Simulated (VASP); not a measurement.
# Ga2CoO4: gap on the k-mesh against volume scale, fitted and tested on a withheld row

System: Ga2CoO4, 4 Ga, 2 Co and 8 O in the cell, space group Fd-3m. From the study “Ga2CoO4: structure and properties in VASP”.

Method: r2SCAN, spin-polarised from a ferromagnetic start; plane waves and PAW (Ga_d, Co, O) (VASP 6.6.1). Settings shared by all rows: PAW datasets (Ga_d, Co, O), PAW release PBE 64, 6×6×6 k-mesh, ENCUT 520 eV, ISMEAR 0, SIGMA 0.05 eV, starting moments on Co, Ga and O, summing to 5.786 μB. The run is spin-polarised, with a total moment of 6.00 μB a cell. Semilocal functionals usually underestimate gaps. Spin-orbit coupling is left out; it would split some degenerate bands. Only the typed magnetic starts were tried, so the magnetic ground state may differ and with it the other results. No search among competing phases was made, and a listed structure need not be the one stable at ambient conditions. All values are for a static lattice at zero temperature.

Computed values, one withheld:

| volume scale | gap on the k-mesh (eV) |
| --- | --- |
| 0.94 | 1.8488 |
| 0.96 | ? |
| 0.98 | 1.6251 |
| 1 | 1.5218 |
| 1.02 | 1.4240 |
| 1.04 | 1.3316 |
| 1.06 | 1.2442 |

Fit the rows given and predict the gap on the k-mesh at volume scale = 0.96.

**Law.** While the same band edges bound the gap, it moves smoothly with the deformation; a parabola in u = ln(V/1) holds the slope and its change. In symbols, E_g = c0 + c1 u + c2 u², with gap on the k-mesh in eV.

**Fit.** Least squares on 6 rows gives c0 = 1.5218, c1 = -5.0178 and c2 = 4.32944.

| volume scale | u | computed | fit | computed − fit |
| --- | --- | --- | --- | --- |
| 0.94 | -0.061875 | 1.8488 | 1.84885 | -0.00005 |
| 0.98 | -0.020203 | 1.6251 | 1.62494 | 0.00016 |
| 1 | 0 | 1.5218 | 1.52180 | 0.00000 |
| 1.02 | 0.019803 | 1.4240 | 1.42413 | -0.00013 |
| 1.04 | 0.039221 | 1.3316 | 1.33166 | -0.00006 |
| 1.06 | 0.058269 | 1.2442 | 1.24412 | 0.00008 |

The slope at u = 0 is -5.02 eV per unit of ln V, the volume deformation potential of the gap.

**Prediction.** At volume scale = 0.96, u = -0.040822, so the law predicts 1.73385 eV. The computed value is 1.7340 eV, 0.00015 above the prediction (under 0.1 % of it). The row lies between fitted rows, so this is an interpolation. The miss is 1.5 times the rms residual of the fit, 0.00010.

Wall times in the study that this comes from, which may hold more runs than are used here (VASP, SCF, r2SCAN, spin-polarised, Ga2CoO4, 14 atoms, k-mesh 6×6×6, cutoff 520 eV): 7 runs, 3.5 to 4.2 min each, on 8 MPI ranks of Intel Xeon 6975P-C (Granite Rapids), shared host.

[Hosts, paths, dates, database ids (printed as entryN), source tags and the programs' standing remarks are cut or masked in the printed files.]

[A measured line is paired with the nearest computed mode of its activity, which favours agreement.]

[In band tables of VASP the shares of atoms and orbitals are scaled to a sum of 1 inside the atoms' spheres.]
